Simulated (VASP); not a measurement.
# ScIn in VASP: settings compared

One slab, ScIn, is run at these levels: PBE, LDA, PBEsol, RPBE; tasks: work function.

Everything below comes from runs of VASP 6.6.1. Logs are shortened: lines on timing, memory, paths and dates and some standing lists are left out, and cuts for length are marked.

## Step 1: The structure

The cell holds a slab with vacuum, 6 atoms: a = 3.195 Å, b = 3.195 Å, c = 25.949 Å, α = 90.00°, β = 90.00°, γ = 90.00°.

## Step 2: Work function, PBE

Contents of INCAR:

```
PREC     = Accurate       # precision mode
ENCUT    = 520            # plane-wave cutoff, eV
EDIFF    = 1E-7           # SCF threshold, eV
ISMEAR   = -1             # smearing method
SIGMA    = 0.05           # smearing width, eV
LREAL    = False          # projectors in reciprocal space
LASPH    = True           # aspherical terms in the spheres
NELM     = 80             # most SCF steps
ALGO     = Normal         # electronic algorithm
ISIF     = 2              # what is computed and relaxed
LWAVE    = False          # write WAVECAR
LCHARG   = False          # write CHGCAR
LDIPOL   = True         
IDIPOL   = 3            
DIPOL    = 0.5 0.5 0.500
GGA      = PE             # functional
EFIELD   = 0.3          
LVHAR    = True         
LVACPOTAV= True
```

Contents of KPOINTS:

```
regular mesh
0
Gamma
  8 8 1
```

Contents of POSCAR:

```
ScIn
1.0
    3.1949435800      0.0000000000      0.0000000000
    0.0000000000      3.1949435800      0.0000000000
    0.0000000000      0.0000000000     25.9493383500
In Sc
3 3
Direct
    0.5000000000      0.5000000000      0.2890247103
    0.5000000000      0.5000000000      0.4578049421
    0.5000000000      0.5000000000      0.6265851738
    0.0000000000      0.0000000000      0.3734148262
    0.0000000000      0.0000000000      0.5421950579
    0.0000000000      0.0000000000      0.7109752897
```

Potentials or basis: VASP PAW PBE potentials, release 64 (In_d, Sc_sv).

Started as:

```console
cat potpaw_PBE.64/In_d/POTCAR potpaw_PBE.64/Sc_sv/POTCAR > POTCAR
mpirun -np 1 vasp_std > vasp.out
```

OUTCAR:

```text
PREC = Accurate
   ENCUT = 520
   EDIFF = 1E-7
   ISMEAR = -1
   LREAL = False
   LASPH = True
   NELM = 80
   ISIF = 2
   GGA = PE

 ion  position               nearest neighbor table
   1  0.500  0.500  0.289-   4 3.15   4 3.15   4 3.15   4 3.15
   2  0.500  0.500  0.458-   5 3.15   5 3.15   5 3.15   5 3.15   4 3.15   4 3.15   4 3.15   4 3.15

   3  0.500  0.500  0.627-   5 3.15   6 3.15   5 3.15   6 3.15   5 3.15   6 3.15   5 3.15   6 3.15

   4  0.000  0.000  0.373-   1 3.15   2 3.15   1 3.15   2 3.15   1 3.15   2 3.15   1 3.15   2 3.15

   5  0.000  0.000  0.542-   2 3.15   2 3.15   2 3.15   2 3.15   3 3.15   3 3.15   3 3.15   3 3.15

   6  0.000  0.000  0.711-   3 3.15   3 3.15   3 3.15   3 3.15

  LATTYP: Found a simple tetragonal cell.
 ALAT       =     3.1949435800
 C/A-ratio  =     8.1220020636

  Lattice vectors:

 A1 = (   3.1949435800,   0.0000000000,   0.0000000000)
 A2 = (   0.0000000000,   3.1949435800,   0.0000000000)
 A3 = (   0.0000000000,   0.0000000000,  25.9493383500)

Analysis of symmetry for initial positions (statically):
=====================================================================
 Subroutine PRICEL returns:
 Original cell was already a primitive cell.

 Routine SETGRP: Setting up the symmetry group for a
 simple tetragonal supercell.

 Subroutine GETGRP returns: Found  8 space group operations
 (whereof  8 operations were pure point group operations)
 out of a pool of 16 trial point group operations.

The static configuration has the point symmetry C_4v.

Analysis of symmetry for dynamics (positions and initial velocities):
=====================================================================
 An external electric field (EFIELD) may reduce the allowed symmetry operations
 Subroutine PRICEL returns:
 Original cell was already a primitive cell.

 Routine SETGRP: Setting up the symmetry group for a
 simple tetragonal supercell.

 Subroutine GETGRP returns: Found  8 space group operations
 (whereof  8 operations were pure point group operations)
 out of a pool of 16 trial point group operations.

The dynamic configuration has the point symmetry C_4v.

 Subroutine INISYM returns: Found  8 space group operations
 (whereof  8 operations are pure point group operations),
 and found     1 'primitive' translations

----------------------------------------------------------------------------------------

                                     Primitive cell

  volume of cell :     264.8821

  direct lattice vectors                    reciprocal lattice vectors
     3.194943580  0.000000000  0.000000000     0.312994573  0.000000000  0.000000000
     0.000000000  3.194943580  0.000000000     0.000000000  0.312994573  0.000000000
     0.000000000  0.000000000 25.949338350     0.000000000  0.000000000  0.038536628

  length of vectors
     3.194943580  3.194943580 25.949338350     0.312994573  0.312994573  0.038536628

  position of ions in fractional coordinates (direct lattice)
     0.500000000  0.500000000  0.289024710
     0.500000000  0.500000000  0.457804942
     0.500000000  0.500000000  0.626585174
     0.000000000  0.000000000  0.373414826
     0.000000000  0.000000000  0.542195058
     0.000000000  0.000000000  0.710975290

  ion indices of the primitive-cell ions
   primitive index   ion index
                 1           1
                 2           2
                 3           3
                 4           4
                 5           5
                 6           6

----------------------------------------------------------------------------------------

 KPOINTS: regular mesh

Automatic generation of k-mesh.
 Grid dimensions read from file:
 generate k-points for:    8    8    1

 Generating k-lattice:

  Cartesian coordinates                     Fractional coordinates (reciprocal lattice)
     0.039124322  0.000000000  0.000000000     0.125000000  0.000000000  0.000000000
     0.000000000  0.039124322  0.000000000     0.000000000  0.125000000  0.000000000
     0.000000000  0.000000000  0.038536628     0.000000000  0.000000000  1.000000000

  Length of vectors
     0.039124322  0.039124322  0.038536628

  Shift w.r.t. Gamma in fractional coordinates (k-lattice)
     0.000000000  0.000000000  0.000000000

 Subroutine IBZKPT returns following result:
 ===========================================

 Found     15 irreducible k-points:

 Following reciprocal coordinates:
            Coordinates               Weight
  0.000000  0.000000  0.000000      1.000000
  0.125000  0.000000  0.000000      4.000000
  0.250000  0.000000  0.000000      4.000000
  0.375000  0.000000  0.000000      4.000000
  0.500000  0.000000  0.000000      2.000000
  0.125000  0.125000  0.000000      4.000000
  0.250000  0.125000  0.000000      8.000000
  0.375000  0.125000  0.000000      8.000000
  0.500000  0.125000  0.000000      4.000000
  0.250000  0.250000  0.000000      4.000000
  0.375000  0.250000  0.000000      8.000000
  0.500000  0.250000  0.000000      4.000000
  0.375000  0.375000  0.000000      4.000000
  0.500000  0.375000  0.000000      4.000000
  0.500000  0.500000  0.000000      1.000000
   k-points           NKPTS =     15   k-points in BZ     NKDIM =     15   number of bands    NBANDS=     43
   number of dos      NEDOS =    301   number of ions     NIONS =      6
   total plane-waves  NPLWV = 112896
   dimension x,y,z NGX =    24 NGY =   24 NGZ =  196
   dimension x,y,z NGXF=    48 NGYF=   48 NGZF=  392
   ions per type =               3   3
   NGX,Y,Z   is equivalent  to a cutoff of  12.49, 12.49, 12.56 a.u.
   NGXF,Y,Z  is equivalent  to a cutoff of  24.98, 24.98, 25.11 a.u.
 SYSTEM =  unknown system
   PREC   = accura    normal or accurate (medium, high low for compatibility)
   ISTART =      0    job   : 0-new  1-cont  2-samecut
   ICHARG =      2    charge: 1-file 2-atom 10-const
   ISPIN  =      1    spin polarized calculation?
   LNONCOLLINEAR =      F non collinear calculations
   LSORBIT =      F    spin-orbit coupling
   LASPH  =      T    aspherical Exc in radial PAW
   ENCUT  =  520.0 eV  38.22 Ry    6.18 a.u.   5.94  5.94 48.25*2*pi/ulx,y,z
   NELM   =     80;   NELMIN=  2; NELMDL= -5     # of ELM steps
   EDIFF  = 0.1E-06   stopping-criterion for ELM
   LREAL  =      F    real-space projection
   EDIFFG = 0.1E-05   stopping-criterion for IOM
   NSW    =      0    number of steps for IOM
   IBRION =     -1    ionic relax: 0-MD 1-quasi-New 2-CG
   NFREE  =      0    steps in history (QN), initial steepest desc. (CG)
   ISIF   =      2    stress and relaxation
   ISYM   =      2    0-nonsym 1-usesym 2-fastsym
   POTIM  = 0.5000    time-step for ionic-motion
   TEBEG  =    0.0;   TEEND  =   0.0 temperature during run
   PSTRESS=    0.0 pullay stress
   NELECT =      72.0000    total number of electrons
   NUPDOWN=      -1.0000    fix difference up-down
   EMIN   =  10.00;   EMAX   =-10.00  energy-range for DOS
   EFERMI =   0.00;   METHOD = LEGACY
   ISMEAR =    -1;   SIGMA  =   0.05  broadening in eV -4-tet -1-fermi 0-gaus
   EFERMI_NEDOS =   21; number of points for ismear=-14 and -15
   IALGO  =     38    algorithm
   IMIX   =      4    mixing-type and parameters
     AMIX     =   0.40;   BMIX     =  1.00
     AMIX_MAG =   1.60;   BMIX_MAG =  1.00
  volume/ion in A,a.u.               =      44.15       297.92
  Fermi-wavevector in a.u.,A,eV,Ry     =   1.060477  2.004012 15.301281  1.124612
  Thomas-Fermi vector in A             =   2.195860
   LORBIT       =      0    0 simple, 1 ext, 2 COOP (PROOUT), +10 PAW based schemes
   GGA     = PE    functional components
   LHFCALC =     F    Hartree Fock is set to
   AEXX    =    0.0000 exact exchange contribution
   IVDW    =     0    specifies the selected vdW correction
   LEPSILON=     F    determine dielectric tensor
   LRPA    =     F    only Hartree local field effects (RPA)
 non-spin polarized calculation
  energy-cutoff  :      520.00
  volume of cell :      264.88
 maximum number of plane-waves:      7216
 NGX is ok and might be reduce to    24
   NGX = 11   NGY = 11   NGZ = 97

 dipolmoment           0.000000      0.000000     -0.024759 electrons x Angstroem

 number of electron      72.0000027 magnetization

 dipolmoment           0.000000      0.000000      0.235579 electrons x Angstroem

 Free energy of the ion-electron system (eV)
  ---------------------------------------------------
  ext. energy  EPLUGINS =         0.00000000
  ---------------------------------------------------
  free energy    TOTEN  =       -27.24432788 eV

  energy without entropy =      -27.18002034  energy(sigma->0) =      -27.21217411

 E-fermi :   1.5366     XC(G=0):  -6.1827

 val. band max:        1.5140257696   @ k =   0.1250   0.0000   0.0000
 cond. band min:       1.5464071300   @ k =   0.5000   0.0000   0.0000
 fundamental gap:      0.0323813604
 Fermi energy:         1.5366310028

 k-point     1 :       0.0000    0.0000    0.0000
  band No.  band energies     occupation
      1     -48.5009      2.00000
      2     -48.2068      2.00000
      3     -48.1843      2.00000
      4     -27.2413      2.00000
      5     -26.9427      2.00000
      6     -26.9427      2.00000
[... 35 lines left out ...]
     42       3.3962      0.00000
     43       3.6211      0.00000

 k-point     2 :       0.1250    0.0000    0.0000
  band No.  band energies     occupation
      1     -48.4972      2.00000
      2     -48.2030      2.00000
      3     -48.1805      2.00000
      4     -27.2371      2.00000
      5     -26.9805      2.00000
      6     -26.9395      2.00000
[... 35 lines left out ...]
     42       3.4804      0.00000
     43       3.5870      0.00000

 k-point     3 :       0.2500    0.0000    0.0000
  band No.  band energies     occupation
      1     -48.4882      2.00000
      2     -48.1937      2.00000
      3     -48.1712      2.00000
      4     -27.2270      2.00000
      5     -27.0709      2.00000
      6     -26.9317      2.00000
[... 505 lines left out ...]
      6     -27.1290      2.00000
[... 35 lines left out ...]
     42       3.1117      0.00000
     43       3.3561      0.00000

 k-point    15 :       0.5000    0.5000    0.0000
  band No.  band energies     occupation
      1     -48.4508      2.00000
      2     -48.1552      2.00000
      3     -48.1327      2.00000
      4     -27.1861      2.00000
      5     -27.1640      2.00000
      6     -27.1640      2.00000
[... 35 lines left out ...]
     42       2.9150      0.00000
     43       3.5791      0.00000

------------------------ aborting loop because EDIFF is reached ----------------------------------------

  FORCE on cell =-STRESS in cart. coord.  units (eV):
  Direction    XX          YY          ZZ          XY          YZ          ZX
  --------------------------------------------------------------------------------------
  -------------------------------------------------------------------------------------
  Total       -0.0382781     -0.0382781     -0.8494954      0.0000000     -0.0000000      0.0000000
  in kB       -0.2315307     -0.2315307     -5.1382942      0.0000000     -0.0000000      0.0000000
  external PRESSURE =      -1.8671185 kB  Pullay stress =       0.0000000 kB

 VOLUME and BASIS-vectors are now :
 -----------------------------------------------------------------------------
  energy-cutoff  :      520.00
  volume of cell :      264.88
      direct lattice vectors                 reciprocal lattice vectors
     3.194943580  0.000000000  0.000000000     0.312994573  0.000000000  0.000000000
     0.000000000  3.194943580  0.000000000     0.000000000  0.312994573  0.000000000
     0.000000000  0.000000000 25.949338350     0.000000000  0.000000000  0.038536628

 POSITION                                       TOTAL-FORCE (eV/Angst)
 -----------------------------------------------------------------------------------
      1.59747      1.59747      7.50000        -0.000000     -0.000000      0.107763
      1.59747      1.59747     11.87974        -0.000000     -0.000000      0.020203
      1.59747      1.59747     16.25947         0.000000     -0.000000      0.114273
      0.00000      0.00000      9.68987         0.000000     -0.000000     -0.106629
      0.00000      0.00000     14.06960        -0.000000     -0.000000      0.023682
      0.00000      0.00000     18.44934        -0.000000      0.000000     -0.159293
 -----------------------------------------------------------------------------------
    total drift:                                0.000000     -0.000000     -0.000096

  FREE ENERGIE OF THE ION-ELECTRON SYSTEM (eV)
  ---------------------------------------------------
  free  energy   TOTEN  =       -27.2443278756 eV

  energy  without entropy=      -27.1800203427  energy(sigma->0) =      -27.21217411
```

Wall time 8.8 min (1 thread of Intel Xeon Platinum 8259CL at 2.50GHz (Skylake/Cascade Lake), shared host); peak memory 0.41 GiB.

What came out:

```yaml
Free_energy: -27.2443 eV
Largest_force: 0.159 eV/Å
Band_gap_on_the_k_mesh: none (metal or under the smearing width)
```

Forces on the atoms (eV/Å):
```
In   0.000  0.000  0.108
In   0.000  0.000  0.020
In   0.000  0.000  0.114
Sc   0.000  0.000 -0.107
Sc   0.000  0.000  0.024
Sc   0.000  0.000 -0.159
```

## Step 3: Work function, LDA

Contents of INCAR:

```
ALGO = Normal ; DIPOL = 0.5 0.5 0.500
EDIFF = 1E-7 ; ENCUT = 520
GGA = CA ; IDIPOL = 3
ISIF = 2 ; ISMEAR = -1
LASPH = True ; LCHARG = True
LDIPOL = True ; LELF = True
LREAL = False ; LVACPOTAV = True
LVHAR = True ; LWAVE = False
NELM = 80 ; PREC = Accurate
SIGMA = 0.05
```

Contents of KPOINTS:

```
k-points
0
Gamma
  6 6 1
```

POSCAR is that of step 2.

Potentials or basis: VASP PAW LDA potentials, release 64 (In_d, Sc_sv).

Started as:

```console
cat potpaw_LDA.64/In_d/POTCAR potpaw_LDA.64/Sc_sv/POTCAR > POTCAR
mpirun -np 1 vasp_std > vasp.out
```

OUTCAR:

```text
EDIFF = 1E-7
   ENCUT = 520
   GGA = CA
   ISIF = 2
   ISMEAR = -1
   LASPH = True
   LREAL = False
   NELM = 80
   PREC = Accurate

 ion  position               nearest neighbor table
   1  0.500  0.500  0.289-   4 3.15   4 3.15   4 3.15   4 3.15
   2  0.500  0.500  0.458-   5 3.15   5 3.15   5 3.15   5 3.15   4 3.15   4 3.15   4 3.15   4 3.15

   3  0.500  0.500  0.627-   5 3.15   6 3.15   5 3.15   6 3.15   5 3.15   6 3.15   5 3.15   6 3.15

   4  0.000  0.000  0.373-   1 3.15   2 3.15   1 3.15   2 3.15   1 3.15   2 3.15   1 3.15   2 3.15

   5  0.000  0.000  0.542-   2 3.15   2 3.15   2 3.15   2 3.15   3 3.15   3 3.15   3 3.15   3 3.15

   6  0.000  0.000  0.711-   3 3.15   3 3.15   3 3.15   3 3.15

  LATTYP: Found a simple tetragonal cell.
 ALAT       =     3.1949435800
 C/A-ratio  =     8.1220020636

  Lattice vectors:

 A1 = (   3.1949435800,   0.0000000000,   0.0000000000)
 A2 = (   0.0000000000,   3.1949435800,   0.0000000000)
 A3 = (   0.0000000000,   0.0000000000,  25.9493383500)

Analysis of symmetry for initial positions (statically):
=====================================================================
 Subroutine PRICEL returns:
[... 177 lines left out ...]
  band No.  band energies     occupation
      1     -48.1006      2.00000
      2     -47.7796      2.00000
      3     -47.7427      2.00000
      4     -27.1955      2.00000
      5     -26.8709      2.00000
      6     -26.8709      2.00000
[... 449 lines left out ...]
     42       2.6971      0.00000
     43       3.3900      0.00000

------------------------ aborting loop because EDIFF is reached ----------------------------------------

  FORCE on cell =-STRESS in cart. coord.  units (eV):
  Direction    XX          YY          ZZ          XY          YZ          ZX
  --------------------------------------------------------------------------------------
  -------------------------------------------------------------------------------------
  Total       -4.9677069     -4.9677069     -4.8440163      0.0000000     -0.0000000      0.0000000
  in kB      -30.0478827    -30.0478827    -29.2997224      0.0000000     -0.0000000      0.0000000
  external PRESSURE =     -29.7984959 kB  Pullay stress =       0.0000000 kB

 VOLUME and BASIS-vectors are now :
 -----------------------------------------------------------------------------
  energy-cutoff  :      520.00
  volume of cell :      264.88
      direct lattice vectors                 reciprocal lattice vectors
     3.194943580  0.000000000  0.000000000     0.312994573  0.000000000  0.000000000
     0.000000000  3.194943580  0.000000000     0.000000000  0.312994573  0.000000000
     0.000000000  0.000000000 25.949338350     0.000000000  0.000000000  0.038536628

 POSITION                                       TOTAL-FORCE (eV/Angst)
 -----------------------------------------------------------------------------------
      1.59747      1.59747      7.50000        -0.000000     -0.000000      0.600707
      1.59747      1.59747     11.87974         0.000000     -0.000000      0.052096
      1.59747      1.59747     16.25947         0.000000      0.000000      0.092838
      0.00000      0.00000      9.68987         0.000000     -0.000000     -0.281312
      0.00000      0.00000     14.06960         0.000000     -0.000000      0.026855
      0.00000      0.00000     18.44934         0.000000     -0.000000     -0.491184
 -----------------------------------------------------------------------------------
    total drift:                                0.000000     -0.000000     -0.000953

  FREE ENERGIE OF THE ION-ELECTRON SYSTEM (eV)
  ---------------------------------------------------
  free  energy   TOTEN  =       -30.7601934049 eV

  energy  without entropy=      -30.6849302161  energy(sigma->0) =      -30.72256181

 vacuum level on the upper side and lower side of the slab         5.286         5.777
```

Run time: 4.9 min. Hardware: 1 thread of Intel Xeon Platinum 8175M at 2.50GHz (Skylake/Cascade Lake), shared host; peak memory 0.31 GiB.

What came out:

```
Free energy                     : -30.7602 eV
Largest force                   : 0.601 eV/Å
Band gap on the k mesh          : none (metal or under the smearing width)
Work function of the upper face : 3.91 eV
Work function of the lower face : 4.40 eV
```

Forces on the atoms (eV/Å):
```
In   0.000  0.000  0.601
In   0.000  0.000  0.052
In   0.000  0.000  0.093
Sc   0.000  0.000 -0.281
Sc   0.000  0.000  0.027
Sc   0.000  0.000 -0.491
```

Levels at points of the mesh, in eV from the Fermi level:
```csv
k point,band 34,band 35,band 36,band 37,band 38,band 39
"(0.00, 0.00, 0.00)",-0.21,-0.18,-0.15,-0.12,0.20,0.69
"(0.50, 0.00, 0.00)",-1.32,-1.16,-0.48,-0.04,0.13,0.18
"(0.50, 0.50, 0.00)",-1.38,-0.62,-0.62,-0.48,0.79,0.83
```

(Part 1 of 2 ends here.)
